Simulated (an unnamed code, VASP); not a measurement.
**Cross-check of FeHO2 between VASP and the unnamed code**

One calculation is typed for both programs; each brings its own data sets. How far apart do they land? The structure shown is the end of the unnamed-code relaxation below.

Program: the unnamed code. Level of theory: plane waves, with VASP 6.6.1 beside it; PBEsol, DFT+U. Results are calculated unless marked as measured.

In doubt: warnings of the run leave room for a lower electronic state, so energies may not be the lowest and differences between runs may mislead.

### Step 1. The structure

It takes space group P2_1/c (No. 14, monoclinic). The conventional cell has a = 3.053 Å, b = 4.561 Å, c = 9.951 Å, α = 90.00°, β = 90.16°, γ = 90.00°. Nearest to Fe lie 6 O at 1.96 to 2.11 Å. Nearest to H lie 1 O at 1.02 Å. Nearest to O lie 1 H at 1.60 Å and 3 Fe at 1.96 to 2.00 Å. Nearest to O lie 1 H at 1.02 Å and 3 Fe at 2.08 to 2.11 Å. Farther neighbours and most contacts between anions are not listed.

### Step 2. The unnamed code: relaxation, PBEsol, DFT+U

The unnamed code runs on its PAW soft_1 files.

This run makes the geometry at which the two programs are then compared.

Contents of input.yaml:

```yaml
crystal:
  lattice:
    - [0.0, 0.0, -4.562712737]
    - [0.0085210254, -6.1054678133, 0.0]
    - [-9.9504813475, 0.0140807836, 0.0]
  atoms:
    - { symbol: Fe, position: [0.9352706182, 0.3750468082, 0.1426157354], spin: -4.3 }
    - { symbol: Fe, position: [0.9352706193, 0.8750468086, 0.1426157302], spin: 4.3 }
    - { symbol: Fe, position: [0.0647293818, 0.1249531918, 0.8573842646], spin: -4.3 }
    - { symbol: Fe, position: [0.0647293807, 0.6249531914, 0.8573842698], spin: 4.3 }
    - { symbol: Fe, position: [0.4352706182, 0.1249531918, 0.3573842646], spin: -4.3 }
    - { symbol: Fe, position: [0.4352706193, 0.6249531914, 0.3573842698], spin: 4.3 }
    - { symbol: Fe, position: [0.5647293818, 0.3750468082, 0.6426157354], spin: -4.3 }
    - { symbol: Fe, position: [0.5647293807, 0.8750468086, 0.6426157302], spin: 4.3 }
    - { symbol: H, position: [0.5978090185, 0.376534843, 0.9045601703] }
    - { symbol: H, position: [0.5978090094, 0.8765348433, 0.9045601645] }
    - { symbol: H, position: [0.4021909815, 0.123465157, 0.0954398297] }
    - { symbol: H, position: [0.4021909906, 0.6234651567, 0.0954398355] }
    - { symbol: H, position: [0.0978090185, 0.123465157, 0.5954398297] }
    - { symbol: H, position: [0.0978090094, 0.6234651567, 0.5954398355] }
    - { symbol: H, position: [0.9021909815, 0.376534843, 0.4045601703] }
    - { symbol: H, position: [0.9021909906, 0.8765348433, 0.4045601645] }
    - { symbol: O, position: [0.3179372513, 0.3785210186, 0.8068984301] }
    - { symbol: O, position: [0.3179372501, 0.8785210161, 0.8068984241] }
    - { symbol: O, position: [0.6820627487, 0.1214789814, 0.1931015699] }
    - { symbol: O, position: [0.6820627499, 0.6214789839, 0.1931015759] }
    - { symbol: O, position: [0.8179372513, 0.1214789814, 0.6931015699] }
    - { symbol: O, position: [0.8179372501, 0.6214789839, 0.6931015759] }
    - { symbol: O, position: [0.1820627487, 0.3785210186, 0.3068984301] }
    - { symbol: O, position: [0.1820627499, 0.8785210161, 0.3068984241] }
    - { symbol: O, position: [0.8058361133, 0.3756200463, 0.9418953058] }
    - { symbol: O, position: [0.8058361056, 0.8756200499, 0.9418953012] }
    - { symbol: O, position: [0.1941638867, 0.1243799537, 0.0581046942] }
    - { symbol: O, position: [0.1941638944, 0.6243799501, 0.0581046988] }
    - { symbol: O, position: [0.3058361133, 0.1243799537, 0.5581046942] }
    - { symbol: O, position: [0.3058361056, 0.6243799501, 0.5581046988] }
    - { symbol: O, position: [0.6941638867, 0.3756200463, 0.4418953058] }
    - { symbol: O, position: [0.6941638944, 0.8756200499, 0.4418953012] }
kpoints:
  mp_grid: { grid: [8, 4, 4] }
hamiltonian:
  xc: pbesol
  hubbard:
    sites: [{ species: Fe, l: d, u_eff: 5.3 }]
    projectors: ortho-atomic
  pseudopotentials: { kind: paw, paw: { folder: soft_1 }, xc_functional: pbe }
scf:
  occupations: { method: gaussian, width: 0.02 }
output:
  forces: true
  stress: true
  eigenvalues: true
  populations: true
magnetization:
  spin_polarized: true
relax:
  adjacent_minimum: "off"
  f_tol: 0.001
  max_steps: 60
  cell: { stress_tol: 0.01 }
```

Started as:

```
dft run input.yaml --threads 16 --pin off --max-ram 61440MiB --backend cuda --events-out ev --progress --plain --runs-dir out --max-vram 78GiB
```

Numbers of over 12 decimals in the logs are rounded to 6 here.

Log:

```text
Warning: where an SCF of this run starts from atoms to list the orders of its open shells, Fe (sites 0, 2, 4, 6, from 0) starts with -4.00 μB on its 3d shell, in the place of the -4.30 μB that the deck gives it: its open shells can hold no more by Hund's first rule. To start from spheres of the given moment, type scf.initial_density.shell_occupations: []
Warning: where an SCF of this run starts from atoms to list the orders of its open shells, Fe (sites 1, 3, 5, 7, from 0) starts with 4.00 μB on its 3d shell, in the place of the 4.30 μB that the deck gives it: its open shells can hold no more by Hund's first rule. To start from spheres of the given moment, type scf.initial_density.shell_occupations: []
Engine: dft, aarch64-unknown-linux-gnu
Pseudopotentials: kind: paw
Pseudopotential: Fe, paw, valence charge 16, recommended cutoff 420 eV (normal), soft_1/Fe.paw
Pseudopotential: H, paw, valence charge 1, recommended cutoff 420 eV (normal), soft_1/H.paw
Pseudopotential: O, paw, valence charge 6, recommended cutoff 420 eV (normal), soft_1/O.paw
Functional definition: PBEsol
  exchange = pbesol_x
  correlation = pbesol_c
[...]
Crystal: 32 atoms, lattice volume = 277.195 Å³
Basis set: ecut = 420 eV, 5443 PW (Γ), exchange–correlation on 64×90×144 points (8 copies of the dense FFT grid, shifted against one another)
Bands: 166, of which v1, the nominal top of the filled ones, is band 116 counted from 1 (115 counted from 0)
Symmetry: 4 space group operations
Space group: P21/c (ITA 14), of the structure as read, at distance tolerance 6.5e-5 Å
Magnetic group: BNS 14.80 (UNI 87), of the structure as read, at distance tolerance 6.5e-5 Å
k-points: 50 of 128
Non-local potential: Fe, projectors of the file, l = 0: 3, l = 1: 2, l = 2: 3, l = 3: 1
Non-local potential: H, projectors of the file, l = 0: 2, l = 1: 1
Non-local potential: O, projectors of the file, l = 0: 2, l = 1: 2, l = 2: 1
PAW form: soft (Blöchl's): semilocal exchange-correlation on the pseudo side does not see the compensation charge
PAW frozen core: Fe, regenerated for the run's functional, and the local potential with it (the file was generated under x = pbe(κ = 0.804, μ = 0.219515), c = pbe(β = 0.066725))
PAW frozen core: O, regenerated for the run's functional, and the local potential with it (the file was generated under x = pbe(κ = 0.804, μ = 0.219515), c = pbe(β = 0.066725))
PAW one-centre angular grid: Fe, 590 points (default); XC on 64 Gauss nodes
PAW one-centre angular grid: H, 110 points (default); XC on 64 Gauss nodes
PAW one-centre angular grid: O, 110 points (default); XC on 64 Gauss nodes
Initial density: superposition of atomic densities (chi_scale 0.1, normalization cell, long waves kept (reshape's long-wave potential 0.08 eV rms))
Starting moments: Σ|m| = 34.4 μB on 8 of 32 sites
Starting magnetic order: antiferromagnet; a translation exchanges its spin sublattices: spin-degenerate at every k-point
Initial wavefunctions: pseudopotential atomic-orbital guess
[...]
Functional: x = pbesol(κ = 0.804, μ = 0.123457), c = pbesol(β = 0.046)
the translation (0, 0.5, 0) carries every atom to within crystal.symmetry.tolerance of an atom of its element with the starting moment reversed, but both spin channels are solved: the dense algebra is the device's
SCF iter   1: F=—  HF=-44674.681618 eV  |F-HF|=—  |Δ(HF+E_count)|=         —  Δρ=8.60e-2 (↑8.60e-2 ↓8.60e-2)  dr2=7.84e1  dr2_m=6.94e-1  M=-0.000 μB ∫|m|=28.648 μB  β_m=0.30  ethr=3.10e-3  ⟨swp⟩=5.0  Hψ=56151  notcnv=0  defer=779
preconditioner: auto → Resta (q_TF=auto, 2.649 Å⁻¹)  ε∞=5.1  [insulator: Δε(μ)=0.140 eV  Ē_g=14.266 eV  σ=0.020 eV  W_gap=1.00  n_scr=86 (ndim 8)  ℏωp=28.9 eV  f_vac=0.000  D(μ)=0.00/eV (n_scr^D=0)  ε∞_Penn≈5.1]
spin=Collinear: Resta preconditioning applied to the charge; magnetization (m = ρ↑ − ρ↓) channel mixes plain (no charge-response kernel on spin).
SCF iter   2: F=—  HF=-44668.883442 eV  |F-HF|=—  |Δ(HF+E_count)|=    5.80e0  Δρ=7.08e-2 (↑7.08e-2 ↓7.08e-2)  dr2=1.62e1  dr2_m=8.57e0  M=0.000 μB ∫|m|=36.235 μB  β_m=1.00  ethr=3.10e-3  ⟨swp⟩=3.0  Hψ=33004  notcnv=0  defer=3848
[...]
SCF 1 converged in 17 iterations: F = -44669.421421 eV  dr2 = 9.02e-9
[...]
relax step   2: F+E_penalty+E_count = -44669.42148118 eV  Δ(F+E_penalty+E_count) = -5.981e-5 eV  max|allowed force component| = 2.649e-3 eV/Å  Δτ_max = 0.0003 Å  P = -0.002 GPa  Ω = 277.181 Å³  energy of the carried Pulay correction = +5.134e-5 eV  (6 SCF iters, dr2 threshold 1.15e-9 eV, accepted)
[...]
relax step   5: F+E_penalty+E_count = -44669.42165124 eV  Δ(F+E_penalty+E_count) = +1.387e-5 eV  max|allowed force component| = 1.746e-3 eV/Å  Δτ_max = 0.0001 Å  P = -0.003 GPa  Ω = 277.140 Å³  energy of the carried Pulay correction = +2.017e-4 eV  (6 SCF iters, dr2 threshold 1.07e-9 eV, accepted)
[...]
relax step   8: F+E_penalty+E_count = -44669.42145334 eV  Δ(F+E_penalty+E_count) = -1.413e-5 eV  max|allowed force component| = 2.393e-3 eV/Å  Δτ_max = 0.0003 Å  P = -0.004 GPa  Ω = 277.134 Å³  energy of the carried Pulay correction = +1.410e-5 eV  (6 SCF iters, dr2 threshold 6.75e-10 eV, accepted)
[...]
SCF 10 converged in 7 iterations: F = -44669.421467 eV  dr2 = 1.95e-12
[...]
Occupation matrices written to <dir>
--- Relaxed structure (8 steps of the walk, 8 accepted, 2 SCFs on fresh bases) ---
  F+E_penalty+E_count = -44669.42146673 eV   max|allowed force component| = 1.824e-4 eV/Å   (the final SCF, on the basis selected at the relaxed cell)
  cell:  # Å, volume = 277.1338 Å³
    - [0, 0, -4.561381]
    - [0.00846902, -6.105528, 0]
    - [-9.951092, 0.013995, 0]
  atoms:
    - { symbol: Fe, position: [0.935176, 0.375067, 0.142568] }
    - { symbol: Fe, position: [0.935176, 0.875067, 0.142568] }
    - { symbol: Fe, position: [0.064824, 0.124933, 0.857432] }
    - { symbol: Fe, position: [0.064824, 0.624933, 0.857432] }
    - { symbol: Fe, position: [0.435176, 0.124933, 0.357432] }
    - { symbol: Fe, position: [0.435176, 0.624933, 0.357432] }
    - { symbol: Fe, position: [0.564824, 0.375067, 0.642568] }
    - { symbol: Fe, position: [0.564824, 0.875067, 0.642568] }
    - { symbol: H, position: [0.597764, 0.376531, 0.904438] }
    - { symbol: H, position: [0.597764, 0.876531, 0.904438] }
    - { symbol: H, position: [0.402236, 0.123469, 0.095562] }
    - { symbol: H, position: [0.402236, 0.623469, 0.095562] }
    - { symbol: H, position: [0.097764, 0.123469, 0.595562] }
    - { symbol: H, position: [0.097764, 0.623469, 0.595562] }
    - { symbol: H, position: [0.902236, 0.376531, 0.404438] }
    - { symbol: H, position: [0.902236, 0.876531, 0.404438] }
    - { symbol: O, position: [0.318180, 0.378526, 0.806944] }
    - { symbol: O, position: [0.318180, 0.878526, 0.806944] }
    - { symbol: O, position: [0.681820, 0.121474, 0.193056] }
    - { symbol: O, position: [0.681820, 0.621474, 0.193056] }
    - { symbol: O, position: [0.818180, 0.121474, 0.693056] }
    - { symbol: O, position: [0.818180, 0.621474, 0.693056] }
    - { symbol: O, position: [0.181820, 0.378526, 0.306944] }
    - { symbol: O, position: [0.181820, 0.878526, 0.306944] }
    - { symbol: O, position: [0.805873, 0.375601, 0.941846] }
    - { symbol: O, position: [0.805873, 0.875601, 0.941846] }
    - { symbol: O, position: [0.194127, 0.124399, 0.058154] }
    - { symbol: O, position: [0.194127, 0.624399, 0.058154] }
    - { symbol: O, position: [0.305873, 0.124399, 0.558154] }
    - { symbol: O, position: [0.305873, 0.624399, 0.558154] }
    - { symbol: O, position: [0.694127, 0.375601, 0.441846] }
    - { symbol: O, position: [0.694127, 0.875601, 0.441846] }
--- Löwdin populations: 32 sites ---
  site symbol       q [e]    m [muB]
     0     Fe     14.2894    -4.1830
     1     Fe     14.2894     4.1830
     2     Fe     14.2894    -4.1830
     3     Fe     14.2894     4.1830
     4     Fe     14.2894    -4.1830
     5     Fe     14.2894     4.1830
     6     Fe     14.2894    -4.1830
     7     Fe     14.2894     4.1830
     8      H      0.6479    -0.0005
     9      H      0.6479     0.0005
    10      H      0.6479    -0.0005
    11      H      0.6479     0.0005
    12      H      0.6479    -0.0005
    13      H      0.6479     0.0005
    14      H      0.6479    -0.0005
    15      H      0.6479     0.0005
    16      O      6.9700    -0.1186
    17      O      6.9700     0.1186
    18      O      6.9700    -0.1186
    19      O      6.9700     0.1186
    20      O      6.9700    -0.1186
    21      O      6.9700     0.1186
    22      O      6.9700    -0.1186
    23      O      6.9700     0.1186
    24      O      6.8923    -0.0787
    25      O      6.8923     0.0787
    26      O      6.8923    -0.0787
    27      O      6.8923     0.0787
    28      O      6.8923    -0.0787
    29      O      6.8923     0.0787
    30      O      6.8923    -0.0787
    31      O      6.8923     0.0787
  spilling = 0.006910 (of n_electrons = 232.000000)
```

The job ended after 42 s (1 × NVIDIA GB200 (shared by up to 2 runs) with 16 threads of Arm Neoverse V2, shared host; peak memory 2.4 GiB).

[end of part 1 of 2]

[Lines on the potential files, build, host, timing and source positions are cut from VASP's logs without a mark.]

[Logs are printed without paths, hosts, clocks, repeated set-up lines and the standing remarks that a program may print on its own settings, such as how far it seeks lower states.]

[Hosts, paths, dates, database ids (printed as entryN), source tags and the programs' standing remarks are cut or masked in the printed files.]

[VASP runs that did not converge can be left out without a line of their own.]
